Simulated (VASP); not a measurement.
# TiTeSe (P3m1) in VASP: further runs

The runs below take TiTeSe through single point, with r2SCAN.

Program: VASP 6.6.1. These are calculated values, not measurements. Logs are shortened: lines on timing, memory, paths and dates and some standing lists are left out, and cuts for length are marked.

### Step 1. The cell of the first run

Symmetry: P3m1, No. 156, trigonal system. Conventional cell: a = 3.716 Å, b = 3.716 Å, c = 6.690 Å, α = 90.00°, β = 90.00°, γ = 120.00°. Within 3.4 Å of Ti (site symmetry 3m) lie 3 Se at 2.56 Å and 3 Te at 2.82 Å. Te (site symmetry 3m) has 3 Ti at 2.82 Å and 6 Te at 3.72 Å and 3 Se at 3.87 Å within 3.9 Å. Se (site symmetry 3m) has 3 Ti at 2.56 Å within 3.4 Å.

### Step 2. Single point, r2SCAN

File POSCAR:

```
TiTeSe
1.0
    3.7155849845      0.0000000000      0.0000000000
   -1.8577924922      3.2177905185      0.0000000000
    0.0000000000      0.0000000000      6.6895861396
Ti Te Se
1 1 1
Direct
    0.0000000000      0.0000000000      0.9787150000
    0.6666666667      0.3333333333      0.2516680000
    0.3333333333      0.6666666667      0.7696180000
```

File INCAR.step1:

```
SYSTEM = TiTeSe
PREC = Accurate ; ENCUT = 550
ISMEAR = -1 ; SIGMA = 0.1
LREAL = .FALSE. ; LASPH = .TRUE.
NELM = 120 ; NBANDS = 19
GGA = PE ; ALGO = Normal
EDIFF = 1E-5 ; LWAVE = .TRUE.
LCHARG = .FALSE. ; GGA_COMPAT = .FALSE.
```

File INCAR.step2:

```
SYSTEM = TiTeSe
PREC = Accurate ; ENCUT = 550
EDIFF = 1E-6 ; ISMEAR = -1
SIGMA = 0.1 ; LREAL = .FALSE.
LASPH = .TRUE. ; NELM = 120
ALGO = Normal ; ISIF = 2
LWAVE = .FALSE. ; LCHARG = .FALSE.
METAGGA = R2SCAN ; LMIXTAU = .TRUE.
NBANDS = 19 ; ISTART = 1
GGA_COMPAT = .FALSE.
```

File KPOINTS:

```
Automatic mesh
0
G
  5 5 3
  0 0 0
```

Potentials or basis: VASP PAW PBE potentials, release 64 (Ti_sv, Te, Se).

The run is started by

```bash
cat potpaw_PBE.64/Ti_sv/POTCAR potpaw_PBE.64/Te/POTCAR potpaw_PBE.64/Se/POTCAR > POTCAR
cp INCAR.step1 INCAR
mpirun -np 1 vasp_std > vasp.out
cp INCAR.step2 INCAR
mpirun -np 1 vasp_std > vasp.out
```

OUTCAR:

```text
SYSTEM = TiTeSe
   PREC = Accurate
   ENCUT = 550
   EDIFF = 1E-6
   ISMEAR = -1
   LREAL = .FALSE.
   LASPH = .TRUE.
   NELM = 120
   ISIF = 2
   METAGGA = R2SCAN
   ISTART = 1

 ion  position               nearest neighbor table
   1  0.000  0.000  0.979-   3 2.56   3 2.56   3 2.56   2 2.82   2 2.82   2 2.82
   2  0.667  0.333  0.252-   1 2.82   1 2.82   1 2.82
   3  0.333  0.667  0.770-   1 2.56   1 2.56   1 2.56

  LATTYP: Found a hexagonal cell.
 ALAT       =     3.7155849845
 C/A-ratio  =     1.8004126315

  Lattice vectors:

 A1 = (   3.7155849845,   0.0000000000,   0.0000000000)
 A2 = (  -1.8577924922,   3.2177905185,   0.0000000000)
 A3 = (   0.0000000000,   0.0000000000,   6.6895861396)

Analysis of symmetry for initial positions (statically):
=====================================================================
 Subroutine PRICEL returns:
 Original cell was already a primitive cell.

 Routine SETGRP: Setting up the symmetry group for a
 hexagonal supercell.

 Subroutine GETGRP returns: Found  6 space group operations
 (whereof  6 operations were pure point group operations)
 out of a pool of 24 trial point group operations.

The static configuration has the point symmetry C_3v.

Analysis of symmetry for dynamics (positions and initial velocities):
=====================================================================
 Subroutine PRICEL returns:
 Original cell was already a primitive cell.

 Routine SETGRP: Setting up the symmetry group for a
 hexagonal supercell.

 Subroutine GETGRP returns: Found  6 space group operations
 (whereof  6 operations were pure point group operations)
 out of a pool of 24 trial point group operations.

The dynamic configuration has the point symmetry C_3v.

 Subroutine INISYM returns: Found  6 space group operations
 (whereof  6 operations are pure point group operations),
 and found     1 'primitive' translations

----------------------------------------------------------------------------------------

                                     Primitive cell

  volume of cell :      79.9805

  direct lattice vectors                    reciprocal lattice vectors
     3.715584984  0.000000000  0.000000000     0.269136624  0.155386125  0.000000000
    -1.857792492  3.217790519  0.000000000     0.000000000  0.310772250  0.000000000
     0.000000000  0.000000000  6.689586140     0.000000000  0.000000000  0.149486079

  length of vectors
     3.715584984  3.715584579  6.689586140     0.310772216  0.310772250  0.149486079

  position of ions in fractional coordinates (direct lattice)
     0.000000000  0.000000000  0.978715000
     0.666666667  0.333333333  0.251668000
     0.333333333  0.666666667  0.769618000

  ion indices of the primitive-cell ions
   primitive index   ion index
                 1           1
                 2           2
                 3           3

----------------------------------------------------------------------------------------

 KPOINTS: Automatic mesh

Automatic generation of k-mesh.
 Grid dimensions read from file:
 generate k-points for:    5    5    3

 Generating k-lattice:

  Cartesian coordinates                     Fractional coordinates (reciprocal lattice)
     0.053827325  0.031077225  0.000000000     0.200000000  0.000000000  0.000000000
     0.000000000  0.062154450  0.000000000     0.000000000  0.200000000  0.000000000
     0.000000000  0.000000000  0.049828693     0.000000000  0.000000000  0.333333333

  Length of vectors
     0.062154443  0.062154450  0.049828693

  Shift w.r.t. Gamma in fractional coordinates (k-lattice)
     0.000000000  0.000000000  0.000000000

 Subroutine IBZKPT returns following result:
 ===========================================

 Found     12 irreducible k-points:

 Following reciprocal coordinates:
            Coordinates               Weight
  0.000000  0.000000  0.000000      1.000000
  0.200000  0.000000  0.000000      6.000000
  0.400000  0.000000  0.000000      6.000000
  0.200000  0.200000  0.000000      6.000000
  0.400000  0.200000  0.000000      6.000000
  0.000000  0.000000  0.333333      2.000000
  0.200000  0.000000  0.333333      6.000000
  0.000000  0.200000  0.333333      6.000000
  0.400000  0.000000  0.333333      6.000000
  0.000000  0.400000  0.333333      6.000000
  0.200000  0.200000  0.333333     12.000000
  0.400000  0.200000  0.333333     12.000000
   k-points           NKPTS =     12   k-points in BZ     NKDIM =     12   number of bands    NBANDS=     19
   number of dos      NEDOS =    301   number of ions     NIONS =      3
   total plane-waves  NPLWV =  42336
   dimension x,y,z NGX =    28 NGY =   28 NGZ =   54
   dimension x,y,z NGXF=    56 NGYF=   56 NGZF=  108
   ions per type =               1   1   1
   NGX,Y,Z   is equivalent  to a cutoff of  12.53, 12.53, 13.42 a.u.
   NGXF,Y,Z  is equivalent  to a cutoff of  25.06, 25.06, 26.84 a.u.
 SYSTEM =  TiTeSe
   PREC   = accura    normal or accurate (medium, high low for compatibility)
   ISTART =      1    job   : 0-new  1-cont  2-samecut
   ICHARG =      0    charge: 1-file 2-atom 10-const
   ISPIN  =      1    spin polarized calculation?
   LNONCOLLINEAR =      F non collinear calculations
   LSORBIT =      F    spin-orbit coupling
   LASPH  =      T    aspherical Exc in radial PAW
   ENCUT  =  550.0 eV  40.42 Ry    6.36 a.u.   7.11  7.11 12.79*2*pi/ulx,y,z
   NELM   =    120;   NELMIN=  2; NELMDL=  0     # of ELM steps
   EDIFF  = 0.1E-05   stopping-criterion for ELM
   LREAL  =      F    real-space projection
   EDIFFG = 0.1E-04   stopping-criterion for IOM
   NSW    =      0    number of steps for IOM
   IBRION =     -1    ionic relax: 0-MD 1-quasi-New 2-CG
   NFREE  =      0    steps in history (QN), initial steepest desc. (CG)
   ISIF   =      2    stress and relaxation
   ISYM   =      2    0-nonsym 1-usesym 2-fastsym
   POTIM  = 0.5000    time-step for ionic-motion
   TEBEG  =    0.0;   TEEND  =   0.0 temperature during run
   PSTRESS=    0.0 pullay stress
   NELECT =      24.0000    total number of electrons
   NUPDOWN=      -1.0000    fix difference up-down
   EMIN   =  10.00;   EMAX   =-10.00  energy-range for DOS
   EFERMI =   0.00;   METHOD = LEGACY
   ISMEAR =    -1;   SIGMA  =   0.10  broadening in eV -4-tet -1-fermi 0-gaus
[... 13 lines left out ...]
   LEPSILON=     F    determine dielectric tensor
   LRPA    =     F    only Hartree local field effects (RPA)
 non-spin polarized calculation
  energy-cutoff  :      550.00
  volume of cell :       79.98
 maximum number of plane-waves:      2355
   NGX = 15   NGY = 15   NGZ = 25

 number of electron      24.0000003 magnetization

 Free energy of the ion-electron system (eV)
  ---------------------------------------------------
  ext. energy  EPLUGINS =         0.00000000
  ---------------------------------------------------
  free energy    TOTEN  =       -55.90327261 eV

  energy without entropy =      -55.86568669  energy(sigma->0) =      -55.88447965

 E-fermi :   4.9649     XC(G=0):  -9.8577

 val. band max:        4.3831887628   @ k =   0.2000   0.0000   0.3333
 cond. band min:       4.9866698270   @ k =   0.4000   0.0000   0.3333
 fundamental gap:      0.6034810642
 Fermi energy:         4.9649211041

 k-point     1 :       0.0000    0.0000    0.0000
  band No.  band energies     occupation
      1     -55.3200      2.00000
      2     -30.5081      2.00000
      3     -30.5081      2.00000
      4     -30.4743      2.00000
      5      -9.0927      2.00000
      6      -7.0489      2.00000
[... 11 lines left out ...]
     18       9.9433      0.00000
     19      11.5617      0.00000

 k-point     2 :       0.2000    0.0000    0.0000
  band No.  band energies     occupation
      1     -55.3186      2.00000
      2     -30.5264      2.00000
      3     -30.5122      2.00000
      4     -30.4703      2.00000
      5      -8.8086      2.00000
      6      -6.7418      2.00000
[... 11 lines left out ...]
     18      11.2667      0.00000
     19      12.1089      0.00000

 k-point     3 :       0.4000    0.0000    0.0000
  band No.  band energies     occupation
      1     -55.3165      2.00000
      2     -30.5558      2.00000
      3     -30.5190      2.00000
      4     -30.4638      2.00000
      5      -8.3125      2.00000
      6      -6.0437      2.00000
[... 11 lines left out ...]
     18      10.7811      0.00000
     19      11.1403      0.00000

 k-point     4 :       0.2000    0.2000    0.0000
  band No.  band energies     occupation
      1     -55.3169      2.00000
      2     -30.5454      2.00000
      3     -30.5225      2.00000
      4     -30.4651      2.00000
      5      -8.4154      2.00000
      6      -6.2102      2.00000
[... 11 lines left out ...]
     18      11.3506      0.00000
     19      12.4500      0.00000

 k-point     5 :       0.4000    0.2000    0.0000
  band No.  band energies     occupation
      1     -55.3158      2.00000
      2     -30.5544      2.00000
      3     -30.5314      2.00000
      4     -30.4618      2.00000
      5      -8.1632      2.00000
      6      -5.7462      2.00000
[... 11 lines left out ...]
     18      10.3479      0.00000
     19      12.7464      0.00000

 k-point     6 :       0.0000    0.0000    0.3333
  band No.  band energies     occupation
      1     -55.3200      2.00000
      2     -30.5081      2.00000
      3     -30.5081      2.00000
      4     -30.4743      2.00000
      5      -9.0364      2.00000
      6      -7.1828      2.00000
[... 11 lines left out ...]
     18      10.5433      0.00000
     19      12.3536      0.00000

 k-point     7 :       0.2000    0.0000    0.3333
  band No.  band energies     occupation
      1     -55.3186      2.00000
      2     -30.5264      2.00000
      3     -30.5122      2.00000
      4     -30.4703      2.00000
      5      -8.7706      2.00000
      6      -6.8318      2.00000
[... 11 lines left out ...]
     18      11.4449      0.00000
     19      12.3486      0.00000

 k-point     8 :       0.0000    0.2000    0.3333
  band No.  band energies     occupation
      1     -55.3186      2.00000
      2     -30.5264      2.00000
      3     -30.5122      2.00000
      4     -30.4703      2.00000
      5      -8.7687      2.00000
      6      -6.8372      2.00000
[... 11 lines left out ...]
     18      11.7044      0.00000
     19      12.0410      0.00000

 k-point     9 :       0.4000    0.0000    0.3333
  band No.  band energies     occupation
      1     -55.3165      2.00000
      2     -30.5558      2.00000
      3     -30.5190      2.00000
      4     -30.4638      2.00000
      5      -8.3074      2.00000
      6      -6.0462      2.00000
[... 11 lines left out ...]
     18      10.1068      0.00000
     19      10.6737      0.00000

 k-point    10 :       0.0000    0.4000    0.3333
  band No.  band energies     occupation
      1     -55.3165      2.00000
      2     -30.5558      2.00000
      3     -30.5190      2.00000
      4     -30.4638      2.00000
      5      -8.3034      2.00000
      6      -6.0605      2.00000
[... 11 lines left out ...]
     18       9.8921      0.00000
     19      11.0768      0.00000

 k-point    11 :       0.2000    0.2000    0.3333
  band No.  band energies     occupation
      1     -55.3169      2.00000
      2     -30.5454      2.00000
      3     -30.5225      2.00000
      4     -30.4651      2.00000
      5      -8.4005      2.00000
      6      -6.2428      2.00000
[... 11 lines left out ...]
     18      11.4506      0.00000
     19      12.0770      0.00000

 k-point    12 :       0.4000    0.2000    0.3333
  band No.  band energies     occupation
      1     -55.3158      2.00000
      2     -30.5544      2.00000
      3     -30.5314      2.00000
      4     -30.4619      2.00000
      5      -8.1616      2.00000
      6      -5.7420      2.00000
[... 11 lines left out ...]
     18      10.5321      0.00000
     19      11.8973      0.00000

------------------------ aborting loop because EDIFF is reached ----------------------------------------

  FORCE on cell =-STRESS in cart. coord.  units (eV):
  Direction    XX          YY          ZZ          XY          YZ          ZX
  --------------------------------------------------------------------------------------
  -------------------------------------------------------------------------------------
  Total       -0.9083658     -0.9083655     -0.5663812     -0.0000000      0.0000000     -0.0000000
  in kB      -18.1964696    -18.1964644    -11.3458027     -0.0000000      0.0000000     -0.0000000
  external PRESSURE =     -15.9129122 kB  Pullay stress =       0.0000000 kB

 VOLUME and BASIS-vectors are now :
 -----------------------------------------------------------------------------
  energy-cutoff  :      550.00
  volume of cell :       79.98
      direct lattice vectors                 reciprocal lattice vectors
     3.715584984  0.000000000  0.000000000     0.269136624  0.155386125  0.000000000
    -1.857792492  3.217790519  0.000000000     0.000000000  0.310772250  0.000000000
     0.000000000  0.000000000  6.689586140     0.000000000  0.000000000  0.149486079

 POSITION                                       TOTAL-FORCE (eV/Angst)
 -----------------------------------------------------------------------------------
      0.00000      0.00000      6.54720         0.000000     -0.000000     -0.031165
      1.85779      1.07260      1.68355        -0.000000     -0.000000     -0.158278
     -0.00000      2.14519      5.14843         0.000000      0.000000      0.189442
 -----------------------------------------------------------------------------------
    total drift:                                0.000000      0.000001      0.000968

  FREE ENERGIE OF THE ION-ELECTRON SYSTEM (eV)
  ---------------------------------------------------
  free  energy   TOTEN  =       -55.9032726127 eV

  energy  without entropy=      -55.8656866887  energy(sigma->0) =      -55.88447965
```

Run time: 2.7 min. Hardware: 1 thread of Intel Xeon 8481C, shared host; peak memory 0.22 GiB.

Results:

```
Free energy            : -55.9033 eV
Pressure               : -1.6 GPa
Largest force          : 0.189 eV/Å
Band gap on the k mesh : zero (bands 12 and 13 overlap by 0.29 eV)
```

Forces on the atoms (eV/Å):
```
Ti   0.000  0.000 -0.031
Te   0.000  0.000 -0.158
Se   0.000  0.000  0.189
```

Stress tensor (GPa, compression positive):
```
-1.82  0.00  0.00
 0.00 -1.82  0.00
 0.00  0.00 -1.13
```

Caveat: the k points lie up to 0.39 Å⁻¹ apart; the PAW data sets were made with another functional, which shifts forces and pressure a little; spin-orbit coupling is left out, which moves the levels of the heavy elements.

### Step 3. Single point, r2SCAN

This run uses another cell than the first one, of 24.71 Å³/atom.

File POSCAR:

```
TiTeSe
1.0
    3.6226561347      0.0000000000      0.0000000000
   -1.8113280674      3.1373117855      0.0000000000
    0.0000000000      0.0000000000      6.5222758646
Ti Te Se
1 1 1
Direct
    0.0000000000      0.0000000000      0.9787150000
    0.6666666667      0.3333333333      0.2516680000
    0.3333333333      0.6666666667      0.7696180000
```

File INCAR.step1:

```
SYSTEM = TiTeSe
PREC = Accurate
ENCUT = 550
ISMEAR = -1
SIGMA = 0.1
LREAL = .FALSE.
LASPH = .TRUE.
NELM = 120
NBANDS = 19
GGA = PE
ALGO = Normal
EDIFF = 1E-5
LWAVE = .TRUE.
LCHARG = .FALSE.
GGA_COMPAT = .FALSE.
```

File INCAR.step2:

```
SYSTEM = TiTeSe
PREC = Accurate
ENCUT = 550
EDIFF = 1E-6
ISMEAR = -1
SIGMA = 0.1
LREAL = .FALSE.
LASPH = .TRUE.
NELM = 120
ALGO = Normal
ISIF = 2
LWAVE = .FALSE.
LCHARG = .FALSE.
METAGGA = R2SCAN
LMIXTAU = .TRUE.
NBANDS = 19
ISTART = 1
GGA_COMPAT = .FALSE.
```

KPOINTS is that of step 2.

Potentials or basis: VASP PAW PBE potentials, release 64 (Ti_sv, Te, Se).

The run is started by

```bash
cat potpaw_PBE.64/Ti_sv/POTCAR potpaw_PBE.64/Te/POTCAR potpaw_PBE.64/Se/POTCAR > POTCAR
cp INCAR.step1 INCAR
mpirun -np 1 vasp_std > vasp.out
cp INCAR.step2 INCAR
mpirun -np 1 vasp_std > vasp.out
```

Wall time 2.5 min (1 thread of Intel Xeon (Emerald Rapids), shared host); peak memory 0.21 GiB.

It converged, with:

| Quantity | Value |
| --- | --- |
| Free energy | -55.8630 eV |
| Pressure | 4.1 GPa |
| Largest force | 0.612 eV/Å |
| Band gap on the k mesh | zero (bands 12 and 13 overlap by 0.36 eV) |

Forces on the atoms (eV/Å):
```
Ti   0.000  0.000 -0.030
Te   0.000  0.000  0.612
Se   0.000  0.000 -0.582
```

Stress tensor (GPa, compression positive):
```
3.90 0.00 0.00
0.00 3.90 0.00
0.00 0.00 4.52
```

Levels at points of the mesh, in eV from the Fermi level:
```
           k point  band 8  band 9  band 10  band 11  band 12  band 13  band 14  band 15  band 16  band 17
(0.00, 0.00, 0.00)   -2.80   -2.80    -0.66     0.35     0.35     0.87     0.87     0.93     3.58     3.58
```

Caveat: the k points lie up to 0.40 Å⁻¹ apart; the PAW data sets were made with another functional, which shifts forces and pressure a little; spin-orbit coupling is left out, which moves the levels of the heavy elements.

### Step 4. Single point, r2SCAN

This run uses another cell than the first one, of 24.06 Å³/atom.

File POSCAR:

```
TiTeSe
1.0
    3.5905955495      0.0000000000      0.0000000000
   -1.7952977747      3.1095465083      0.0000000000
    0.0000000000      0.0000000000      6.4645535820
Ti Te Se
1 1 1
Direct
    0.0000000000      0.0000000000      0.9787150000
    0.6666666667      0.3333333333      0.2516680000
    0.3333333333      0.6666666667      0.7696180000
```

File INCAR.step1:

```
SYSTEM = TiTeSe
ALGO = Normal
EDIFF = 1E-5
ENCUT = 550
GGA = PE
GGA_COMPAT = .False.
ISMEAR = -1
LASPH = .True.
LCHARG = .False.
LREAL = .False.
LWAVE = .True.
NBANDS = 19
NELM = 120
PREC = Accurate
SIGMA = 0.1
```

File INCAR.step2:

```
SYSTEM = TiTeSe
ALGO = Normal
EDIFF = 1E-6
ENCUT = 550
GGA_COMPAT = .False.
ISIF = 2
ISMEAR = -1
ISTART = 1
LASPH = .True.
LCHARG = .False.
LMIXTAU = .True.
LREAL = .False.
LWAVE = .False.
METAGGA = R2SCAN
NBANDS = 19
NELM = 120
PREC = Accurate
SIGMA = 0.1
```

File KPOINTS:

```
k-points
0
Gamma
  5 5 3
  0 0 0
```

The run is started by

```bash
cat potpaw_PBE.64/Ti_sv/POTCAR potpaw_PBE.64/Te/POTCAR potpaw_PBE.64/Se/POTCAR > POTCAR
cp INCAR.step1 INCAR
mpirun -np 1 vasp_std > vasp.out
cp INCAR.step2 INCAR
mpirun -np 1 vasp_std > vasp.out
```

It took 76 s on 1 thread of Intel Xeon 8481C, shared host; peak memory 0.21 GiB.

It converged, with:

| Property | Result |
| --- | --- |
| Free energy | -55.7982 eV |
| Pressure | 6.5 GPa |
| Largest force | 0.919 eV/Å |
| Band gap on the k mesh | zero (bands 12 and 13 overlap by 0.39 eV) |

Forces in eV/Å, atoms in the order of the input:
```
Ti   0.000  0.000 -0.032
Te   0.000  0.000  0.919
Se   0.000  0.000 -0.888
```

Stress tensor (GPa, compression positive):
```
6.35 0.00 0.00
0.00 6.35 0.00
0.00 0.00 6.93
```

Levels at points of the mesh, in eV from the Fermi level:
```
           k point  band 9  band 10  band 11  band 12  band 13  band 14  band 15  band 16
(0.00, 0.00, 0.00)   -2.85    -0.65     0.37     0.37     0.95     0.95     0.96     3.74
```

Caveat: the k points lie up to 0.40 Å⁻¹ apart; the PAW data sets were made with another functional, which shifts forces and pressure a little; spin-orbit coupling is left out, which moves the levels of the heavy elements.

### Step 5. Overview

| cell | gap on the mesh (eV) | pressure (GPa) | largest force (eV/Å) |
| --- | --- | --- | --- |
| a = 3.716, b = 3.716, c = 6.690 Å, angles 90.0, 90.0, 120.0°, 3 atoms | none | -1.6 | 0.19 |
| a = 3.623, b = 3.623, c = 6.522 Å, angles 90.0, 90.0, 120.0°, 3 atoms | none | 4.1 | 0.61 |
| a = 3.591, b = 3.591, c = 6.465 Å, angles 90.0, 90.0, 120.0°, 3 atoms | none | 6.5 | 0.92 |

Alike in all rows: task single point; level r2SCAN; potentials or basis VASP PAW PBE potentials, release 64 (Ti_sv, Te, Se); no spin polarisation; k mesh 5 × 5 × 3; cutoff (eV) 550; smearing fermi-dirac 0.1 eV.

Caveats: all runs use coarse meshes; the PAW data sets were made with another functional, which shifts forces and pressure a little; spin-orbit coupling is left out, which moves the levels of the heavy elements.

Total energies depend on the potentials used, so only differences within one code and one set of settings carry meaning.

The gap in the log of VASP goes by the Fermi energy; the results here count the filled bands.